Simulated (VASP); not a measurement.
# How PAW data sets and SCF solver change a VASP run on TiO2 (Anatase), part 2 of 3

How sensitive are energy, pressure and forces of TiO2 (Anatase) to the PAW data sets and SCF solver? The series runs use LDA. The start is a cell from a database of measured crystal structures.

VASP 6.6.1, plane waves and PAW; the level of theory is named at each step.

So far. Step 5 (PAW data sets: materialsproject 64: Ti pv O): With 44 valence electrons the pressure is -4.86 GPa, -2.85 GPa from the first of the series, after 15 cycles in 19 s. Step 6 (PAW data sets: GW 64: Ti sv GW O GW): With 48 valence electrons the pressure is -6.92 GPa, -4.91 GPa from the first of the series, after 15 cycles in 39 s.

### Step 7. PAW data sets: hard 64: Ti sv O h

This step: LDA; plane waves and PAW (Ti_sv, O_h) (VASP 6.6.1).

INCAR reads:

```
SYSTEM = TiO2
PREC = Accurate
ENCUT = 1000
EDIFF = 1E-06
NELM = 100
ISMEAR = -1
SIGMA = 0.05
LREAL = .FALSE.
ALGO = Normal
GGA = CA
NBANDS = 30
LASPH = .TRUE.
LORBIT = 11
LWAVE = .FALSE.
LCHARG = .FALSE.
KPAR = 4
ISIF = 2
```

POSCAR reads:

```
TiO2
1.0
   -3.7842000000      0.0000000000      0.0000000000
    0.0000000000      3.7842000000      0.0000000000
    1.8921000000     -1.8921000000     -4.7573000000
Ti O
2 4
Direct
    0.0000000000      0.0000000000      0.0000000000
    0.7500000000      0.2500000000      0.5000000000
    0.7919000000      0.7919000000      0.5838000000
    0.5419000000      0.0419000000      0.0838000000
    0.9581000000      0.4581000000      0.9162000000
    0.2081000000      0.2081000000      0.4162000000
```

KPOINTS reads:

```
Automatic mesh
0
Gamma
8 8 8
0 0 0
```

Potentials, in the order of the species: Ti_sv and O_h (PBE family, release 64).

Started as:

```
$ mpirun -np 4 vasp_std
```

Log:

```text
[... set-up lines as in an earlier step ...]
 entering main loop
       N       E                     dE             d eps       ncg     rms          rms(c)
DAV:   1     0.874928436017E+03    0.87493E+03   -0.35907E+04  3540   0.295E+03
DAV:   2     0.136822172098E+03   -0.73811E+03   -0.71054E+03  3666   0.709E+02
DAV:   3    -0.609866274309E+02   -0.19781E+03   -0.18698E+03  5982   0.257E+02
DAV:   4    -0.746661236993E+02   -0.13679E+02   -0.13579E+02  4944   0.747E+01
[...]
DAV:  13    -0.590133580284E+02    0.58822E-04   -0.45001E-04  4854   0.191E-01    0.133E-02
DAV:  14    -0.590133592244E+02   -0.11960E-05   -0.33200E-05  5204   0.530E-02    0.125E-02
DAV:  15    -0.590133588279E+02    0.39653E-06   -0.56699E-06  4272   0.234E-02
   1 F= -.59013359E+02 E0= -.59013359E+02  d E =-.132367E-09
```

It took 65 s on 4 MPI ranks of Intel Xeon 6975P-C (Granite Rapids), shared host; peak memory 1.6 GiB; 3.9 min of CPU time.

Parts of OUTCAR (step 7):

```text
  Total       -2.3902162     -2.3902162     -2.0350520      0.0000000      0.0000000      0.0000000
  in kB      -56.2132979    -56.2132979    -47.8605178      0.0000000      0.0000000      0.0000000
  external PRESSURE =     -53.4290379 kB  Pullay stress =       0.0000000 kB

 POSITION                                       TOTAL-FORCE (eV/Angst)
 -----------------------------------------------------------------------------------
      0.00000      0.00000      0.00000         0.000000     -0.000000      0.000000
     -1.89210      0.00000     -2.37865        -0.000000      0.000000      0.000000
     -1.89210      1.89210     -2.77731         0.000000     -0.000000     -0.085855
     -1.89210      0.00000     -0.39866         0.000000     -0.000000     -0.085855
     -1.89210      0.00000     -4.35864        -0.000000      0.000000      0.085855
      0.00000      0.00000     -1.97999        -0.000000      0.000000      0.085855
 -----------------------------------------------------------------------------------
    total drift:                                0.000000     -0.000000     -0.000000

  FREE ENERGIE OF THE ION-ELECTRON SYSTEM (eV)
  ---------------------------------------------------
  free  energy   TOTEN  =       -59.0133588279 eV

  energy  without entropy=      -59.0133588278  energy(sigma->0) =      -59.01335883

[... 1 part as in an earlier step ...]

[... 2 further parts left out ...]
[key lines of the parts left out:]
E-fermi :   4.4832
```

With 48 valence electrons the pressure is -5.34 GPa, -3.34 GPa from the first of the series, after 15 cycles in 65 s.

### Step 8. PAW data sets: soft 64: Ti sv O s

This step: LDA; plane waves and PAW (Ti_sv, O_s) (VASP 6.6.1).

Edit INCAR of step 7 so:

```diff
@@ -2,3 +2,3 @@
 PREC = Accurate
-ENCUT = 1000
+ENCUT = 400
 EDIFF = 1E-06
```

POSCAR is that of step 7.

KPOINTS is that of step 7.

Potentials, in the order of the species: Ti_sv and O_s (PBE family, release 64).

Started as:

```
$ mpirun -np 4 vasp_std
```

Log:

```text
[... set-up lines as in an earlier step ...]
 entering main loop
       N       E                     dE             d eps       ncg     rms          rms(c)
DAV:   1     0.554866192784E+03    0.55487E+03   -0.21399E+04  3540   0.157E+03
DAV:   2    -0.219074152622E+02   -0.57677E+03   -0.55514E+03  4130   0.514E+02
DAV:   3    -0.720582121410E+02   -0.50151E+02   -0.49977E+02  5122   0.162E+02
DAV:   4    -0.753333395510E+02   -0.32751E+01   -0.32727E+01  5116   0.344E+01
[...]
DAV:  13    -0.589292272835E+02   -0.44099E-04   -0.18814E-04  4412   0.124E-01    0.461E-02
DAV:  14    -0.589292151765E+02    0.12107E-04   -0.73994E-05  4076   0.785E-02    0.176E-02
DAV:  15    -0.589292149260E+02    0.25054E-06   -0.53764E-06  3810   0.197E-02
   1 F= -.58929215E+02 E0= -.58929215E+02  d E =-.156113E-09
```

Wall time 18 s (4 MPI ranks); peak memory 0.72 GiB; 63 s of CPU time.

OUTCAR, selected parts (step 8):

```text
  Total       -2.5204969     -2.5204969     -1.9866967      0.0000000      0.0000000      0.0000000
  in kB      -59.2772502    -59.2772502    -46.7232945      0.0000000      0.0000000      0.0000000
  external PRESSURE =     -55.0925983 kB  Pullay stress =       0.0000000 kB

 POSITION                                       TOTAL-FORCE (eV/Angst)
 -----------------------------------------------------------------------------------
      0.00000      0.00000      0.00000        -0.000000     -0.000000      0.000000
     -1.89210      0.00000     -2.37865         0.000000      0.000000      0.000000
     -1.89210      1.89210     -2.77731         0.000000     -0.000000     -0.079954
     -1.89210      0.00000     -0.39866         0.000000     -0.000000     -0.079954
     -1.89210      0.00000     -4.35864        -0.000000      0.000000      0.079954
      0.00000      0.00000     -1.97999        -0.000000      0.000000      0.079954
 -----------------------------------------------------------------------------------
    total drift:                               -0.000000      0.000000     -0.000000

  FREE ENERGIE OF THE ION-ELECTRON SYSTEM (eV)
  ---------------------------------------------------
  free  energy   TOTEN  =       -58.9292149260 eV

  energy  without entropy=      -58.9292149258  energy(sigma->0) =      -58.92921493

[... 1 part as in an earlier step ...]

[... 2 further parts left out ...]
[key lines of the parts left out:]
E-fermi :   4.3628
```

With 48 valence electrons the pressure is -5.51 GPa, -3.50 GPa from the first of the series, after 15 cycles in 18 s.

### Step 9. The PAW data sets series as a table

This step: convergence of LDA results with the datasets; plane waves and PAW (VASP 6.6.1).

This step runs nothing: it gathers the runs above.

Differences are taken from the run with recommended 64: Ti_sv O. Results of the series, by row:

```
                             setting     status  pressure (GPa)  largest force difference (meV/Å)  gap (eV)  SCF cycles  wall time (s)
            minimal 64: Ti O, 520 eV  converged          -2.005                             67.14     1.912          16           12.6
     recommended 64: Ti_sv O, 520 eV  converged          -5.471                                 0     2.028          15           15.8
     recommended 54: Ti_sv O, 520 eV  converged          -5.471                                 0     2.028          15           16.4
materialsproject 64: Ti_pv O, 520 eV  converged          -4.859                             17.13     2.006          15           18.8
        gw 64: Ti_sv_GW O_GW, 540 eV  converged          -6.917                             20.94     2.048          15             39
         hard 64: Ti_sv O_h, 1000 eV  converged          -5.343                             1.347     2.033          15             65
          soft 64: Ti_sv O_s, 400 eV  converged          -5.509                             7.248     2.023          15           17.8
```

### Step 10. SCF solver: ALGO = Normal

This step: LDA; plane waves and PAW (Ti_sv, O) (VASP 6.6.1).

All solvers should reach one answer; they differ in cycles and robustness.

Edit INCAR of step 8 so:

```diff
@@ -2,3 +2,3 @@
 PREC = Accurate
-ENCUT = 400
+ENCUT = 520
 EDIFF = 1E-06
```

POSCAR is that of step 8.

KPOINTS is that of step 8.

Potentials, in the order of the species: Ti_sv and O (PBE family, release 64).

Started as:

```
$ mpirun -np 4 vasp_std
```

Log:

```text
[... set-up lines as in an earlier step ...]
 entering main loop
       N       E                     dE             d eps       ncg     rms          rms(c)
[... 15 cycles as in an earlier step ...]
   1 F= -.58969792E+02 E0= -.58969792E+02  d E =-.141868E-09
```

Elapsed: 25 s, on 4 MPI ranks; peak memory 0.82 GiB.

Parts of OUTCAR (step 10):

```text
   NELECT =      48.0000    total number of electrons

 E-fermi :   4.0306

 k-point     1 :       0.0000    0.0000    0.0000
  band No.  band energies     occupation
    ...
     20       2.2555      2.00000
     21       2.2555      2.00000
     22       2.2572      2.00000
     23       2.5489      2.00000
     24       2.5489      2.00000
     25       5.0197      0.00000
     26       5.7878      0.00000
     27       6.9357      0.00000
     28       6.9357      0.00000
     29       6.9752      0.00000
    ...

[... 12 parts as in an earlier step ...]

[... 9 further parts left out ...]
```

Numbers from this step:

```
free energy (TOTEN) : -58.9698 eV
Fermi energy        : 4.031 eV
pressure            : -5.471 GPa
gap on the k-mesh   : 2.028 eV
```

The series starts at -9.8283 eV an atom and -5.47 GPa, after 15 cycles in 25 s.

### Step 11. SCF solver: ALGO = Fast

Edit INCAR of step 10 so:

```diff
@@ -8,3 +8,3 @@
 LREAL = .FALSE.
-ALGO = Normal
+ALGO = Fast
 GGA = CA
```

POSCAR is that of step 10.

KPOINTS is that of step 10.

Started as:

```
$ mpirun -np 4 vasp_std
```

Log:

```text
[... set-up lines as in an earlier step ...]
 entering main loop
       N       E                     dE             d eps       ncg     rms          rms(c)
[... 5 cycles as in an earlier step ...]
RMM:   6    -0.593168922959E+02    0.16050E+02   -0.90930E+01  5130   0.587E+01    0.975E+00
RMM:   7    -0.586622538514E+02    0.65464E+00   -0.73458E+00  4702   0.206E+01    0.815E+00
RMM:   8    -0.588810412006E+02   -0.21879E+00   -0.50930E+00  5221   0.136E+01    0.407E+00
RMM:   9    -0.588981029398E+02   -0.17062E-01   -0.15019E+00  5475   0.729E+00    0.151E+00
[...]
RMM:  19    -0.589697949948E+02   -0.58958E-04   -0.59737E-04  6564   0.104E-01    0.105E-01
RMM:  20    -0.589697878761E+02    0.71187E-05   -0.18004E-04  6051   0.688E-02    0.668E-02
RMM:  21    -0.589697868991E+02    0.97698E-06   -0.88559E-05  6013   0.557E-02    0.315E-02
WARNING in EDDRMM: call to ZHEGV failed, returncode =   8  4      8
RMM:  22    -0.589697891273E+02   -0.22282E-05   -0.39421E-05  5885   0.360E-02    0.115E-02
RMM:  23    -0.589697902691E+02   -0.11417E-05   -0.15369E-05  4870   0.225E-02    0.110E-03
RMM:  24    -0.589697908037E+02   -0.53467E-06   -0.71807E-06  4186   0.145E-02
   1 F= -.58969791E+02 E0= -.58969791E+02  d E =-.109598E-09
```

Run time: 42 s. Hardware: 4 MPI ranks; peak memory 0.85 GiB; 2.5 min of CPU time.

OUTCAR, selected parts (step 11):

```text
  Total       -2.4883937     -2.4883937     -2.0893659      0.0000000      0.0000000      0.0000000
  in kB      -58.5222443    -58.5222443    -49.1378767      0.0000000      0.0000000      0.0000000
  external PRESSURE =     -55.3941217 kB  Pullay stress =       0.0000000 kB

 POSITION                                       TOTAL-FORCE (eV/Angst)
 -----------------------------------------------------------------------------------
      0.00000      0.00000      0.00000         0.000000      0.000000      0.000000
     -1.89210      0.00000     -2.37865        -0.000000     -0.000000      0.000000
     -1.89210      1.89210     -2.77731         0.000000     -0.000000     -0.086798
     -1.89210      0.00000     -0.39866         0.000000     -0.000000     -0.086798
     -1.89210      0.00000     -4.35864        -0.000000      0.000000      0.086798
      0.00000      0.00000     -1.97999        -0.000000      0.000000      0.086798
 -----------------------------------------------------------------------------------
    total drift:                               -0.000000      0.000000     -0.000000

  FREE ENERGIE OF THE ION-ELECTRON SYSTEM (eV)
  ---------------------------------------------------
  free  energy   TOTEN  =       -58.9697908037 eV

  energy  without entropy=      -58.9697908036  energy(sigma->0) =      -58.96979080

[... 2 parts as in an earlier step ...]

[... 1 further part left out ...]
[key lines of the parts left out:]
E-fermi :   4.0713
```

Against the first of the series the energy stays within 0.01 meV an atom; the pressure moves by -0.07 GPa, after 24 cycles in 42 s.

### Step 12. SCF solver: ALGO = VeryFast

Edit INCAR of step 11 so:

```diff
@@ -8,3 +8,3 @@
 LREAL = .FALSE.
-ALGO = Fast
+ALGO = VeryFast
 GGA = CA
```

POSCAR is that of step 11.

KPOINTS is that of step 11.

Started as:

```
$ mpirun -np 4 vasp_std
```

Log:

```text
[... set-up lines as in an earlier step ...]
 entering main loop
       N       E                     dE             d eps       ncg     rms          rms(c)
RMM:   1     0.146401779710E+03    0.14640E+03   -0.26954E+04  1770   0.168E+03
RMM:   2     0.467517123738E+02   -0.99650E+02   -0.60787E+03  1770   0.432E+02
RMM:   3     0.109538090513E+02   -0.35798E+02   -0.13013E+03  1770   0.202E+02
RMM:   4    -0.440909513081E+02   -0.55045E+02   -0.55339E+02  1770   0.153E+02
[...]
RMM:  31    -0.589697888516E+02   -0.15091E-05   -0.16848E-05  4901   0.189E-02    0.729E-04
RMM:  32    -0.589697897124E+02   -0.86085E-06   -0.10190E-05  4527   0.162E-02    0.428E-04
RMM:  33    -0.589697902843E+02   -0.57183E-06   -0.71923E-06  4612   0.149E-02
   1 F= -.58969790E+02 E0= -.58969790E+02  d E =-.115759E-09
```

Wall time 48 s (4 MPI ranks); peak memory 0.84 GiB.

From OUTCAR (step 12):

```text
  Total       -2.4848792     -2.4848792     -2.0857165      0.0000000      0.0000000      0.0000000
  in kB      -58.4395906    -58.4395906    -49.0520486      0.0000000      0.0000000      0.0000000
  external PRESSURE =     -55.3104099 kB  Pullay stress =       0.0000000 kB

 POSITION                                       TOTAL-FORCE (eV/Angst)
 -----------------------------------------------------------------------------------
      0.00000      0.00000      0.00000        -0.000000      0.000000      0.000000
     -1.89210      0.00000     -2.37865        -0.000000      0.000000      0.000000
     -1.89210      1.89210     -2.77731        -0.000000      0.000000     -0.086728
     -1.89210      0.00000     -0.39866        -0.000000      0.000000     -0.086728
     -1.89210      0.00000     -4.35864         0.000000     -0.000000      0.086728
      0.00000      0.00000     -1.97999         0.000000     -0.000000      0.086728
 -----------------------------------------------------------------------------------
    total drift:                               -0.000000      0.000000     -0.000000

  FREE ENERGIE OF THE ION-ELECTRON SYSTEM (eV)
  ---------------------------------------------------
  free  energy   TOTEN  =       -58.9697902843 eV

  energy  without entropy=      -58.9697902841  energy(sigma->0) =      -58.96979028

[... 2 parts as in an earlier step ...]

[... 1 further part left out ...]
[key lines of the parts left out:]
E-fermi :   4.0529
```

Against the first of the series the energy stays within 0.01 meV an atom; the pressure moves by -0.06 GPa, after 33 cycles in 48 s.

### Step 13. SCF solver: ALGO = All

Edit INCAR of step 12 so:

```diff
@@ -8,3 +8,3 @@
 LREAL = .FALSE.
-ALGO = VeryFast
+ALGO = All
 GGA = CA
```

POSCAR is that of step 12.

KPOINTS is that of step 12.

Started as:

```
$ mpirun -np 4 vasp_std
```

Log:

```text
[... set-up lines as in an earlier step ...]
 entering main loop
       N       E                     dE             d eps       ncg     rms           ort
DAV:   1     0.660566480404E+03    0.66057E+03   -0.25943E+04  1770   0.192E+03
DAV:   2     0.341483010734E+02   -0.62642E+03   -0.59549E+03  1770   0.543E+02
DAV:   3    -0.703457172211E+02   -0.10449E+03   -0.10244E+03  1770   0.204E+02
DAV:   4    -0.751714142927E+02   -0.48257E+01   -0.48199E+01  1770   0.444E+01
DAV:   5    -0.753664187724E+02   -0.19500E+00   -0.19495E+00  1770   0.710E+00
SDA:   6    -0.237958429092E+02    0.51571E+02   -0.19495E+00  1770   0.191E+03   0.000E+00
 gam= 0.000 g(H,U,f)=  0.171E+03 0.201E+02 0.208E-11 ort(H,U,f) = 0.000E+00 0.000E+00 0.000E+00
 gam= 0.000 trial= 0.400  step=  0.2810 mean=  0.4000
CGA:   7    -0.509688700538E+02   -0.27173E+02   -0.26863E+02  1770   0.199E+02  -0.375E+00
 gam= 0.104 g(H,U,f)=  0.163E+02 0.355E+01 0.352E-12 ort(H,U,f) =-0.120E+02 0.116E+02 0.810E-12
 gam= 0.104 trial= 0.388  step=  0.5754 mean=  0.3881
[...]
gam= 0.761 trial= 0.533  step=  0.6215 mean=  0.5333
CGA:  30    -0.589697842604E+02   -0.39021E-05   -0.39023E-05  1770   0.807E-05   0.241E-08
 gam= 0.643 g(H,U,f)=  0.802E-05 0.546E-07 0.668E-16 ort(H,U,f) =-0.795E-07 0.819E-07 0.236E-15
 gam= 0.643 trial= 0.542  step=  0.6618 mean=  0.5421
CGA:  31    -0.589697869328E+02   -0.26723E-05   -0.26722E-05  1770   0.525E-05   0.490E-09
 gam= 0.650 g(H,U,f)=  0.494E-05 0.312E-06 0.180E-15 ort(H,U,f) = 0.396E-06-0.395E-06-0.413E-15
 gam= 0.650 trial= 0.554  step=  0.6442 mean=  0.5541
CGA:  32    -0.589697886234E+02   -0.16906E-05   -0.16907E-05  1770   0.366E-05  -0.940E-09
 gam= 0.698 g(H,U,f)=  0.365E-05 0.127E-07 0.660E-18 ort(H,U,f) =-0.155E-07 0.146E-07 0.450E-17
 gam= 0.698 trial= 0.563  step=  0.6583 mean=  0.5631
CGA:  33    -0.589697898290E+02   -0.12055E-05   -0.12055E-05  1770   0.219E-05   0.674E-09
 gam= 0.597 g(H,U,f)=  0.218E-05 0.565E-08 0.474E-18 ort(H,U,f) = 0.613E-08-0.545E-08 0.231E-17
 gam= 0.597 trial= 0.573  step=  0.6661 mean=  0.5726
CGA:  34    -0.589697905576E+02   -0.72865E-06   -0.72874E-06  1770   0.158E-05   0.271E-10
 gam= 0.723 g(H,U,f)=  0.152E-05 0.626E-07 0.721E-16 ort(H,U,f) =-0.335E-08 0.338E-08-0.294E-16
 gam= 0.723 trial= 0.582  step=  0.6379 mean=  0.5820
 final diagonalization occupied
   1 F= -.58969791E+02 E0= -.58969791E+02  d E =-.140909E-09
```

Elapsed: 32 s, on 4 MPI ranks; peak memory 1.2 GiB; 1.9 min of CPU time.

Parts of OUTCAR (step 13):

```text
  Total       -2.4794149     -2.4794149     -2.0807358      0.0000000      0.0000000     -0.0000000
  in kB      -58.3110793    -58.3110793    -48.9349120      0.0000000      0.0000000     -0.0000000
  external PRESSURE =     -55.1856902 kB  Pullay stress =       0.0000000 kB

 POSITION                                       TOTAL-FORCE (eV/Angst)
 -----------------------------------------------------------------------------------
      0.00000      0.00000      0.00000         0.000000      0.000000      0.000000
     -1.89210      0.00000     -2.37865         0.000000      0.000000      0.000000
     -1.89210      1.89210     -2.77731        -0.000000      0.000000     -0.087655
     -1.89210      0.00000     -0.39866        -0.000000      0.000000     -0.087655
     -1.89210      0.00000     -4.35864         0.000000     -0.000000      0.087655
      0.00000      0.00000     -1.97999         0.000000     -0.000000      0.087655
 -----------------------------------------------------------------------------------
    total drift:                               -0.000000      0.000000     -0.000000

  FREE ENERGIE OF THE ION-ELECTRON SYSTEM (eV)
  ---------------------------------------------------
  free  energy   TOTEN  =       -58.9697905576 eV

  energy  without entropy=      -58.9697905575  energy(sigma->0) =      -58.96979056

[... 2 parts as in an earlier step ...]

[... 1 further part left out ...]
[key lines of the parts left out:]
E-fermi :   4.0314
```

Against the first of the series the energy stays within 0.01 meV an atom; the pressure moves by -0.05 GPa, after 34 cycles in 32 s.

(Continued in part 3 of 3.)

[Lines on the potential files, build, host, timing and source positions are cut from VASP's logs without a mark.]

[Logs are printed without paths, hosts, clocks, repeated set-up lines and the standing remarks that a program may print on its own settings, such as how far it seeks lower states.]

[Hosts, paths, dates, database ids (printed as entryN), source tags and the programs' standing remarks are cut or masked in the printed files.]

[A measured line is paired with the nearest computed mode of its activity, which favours agreement.]

[In band tables of VASP the shares of atoms and orbitals are scaled to a sum of 1 inside the atoms' spheres.]
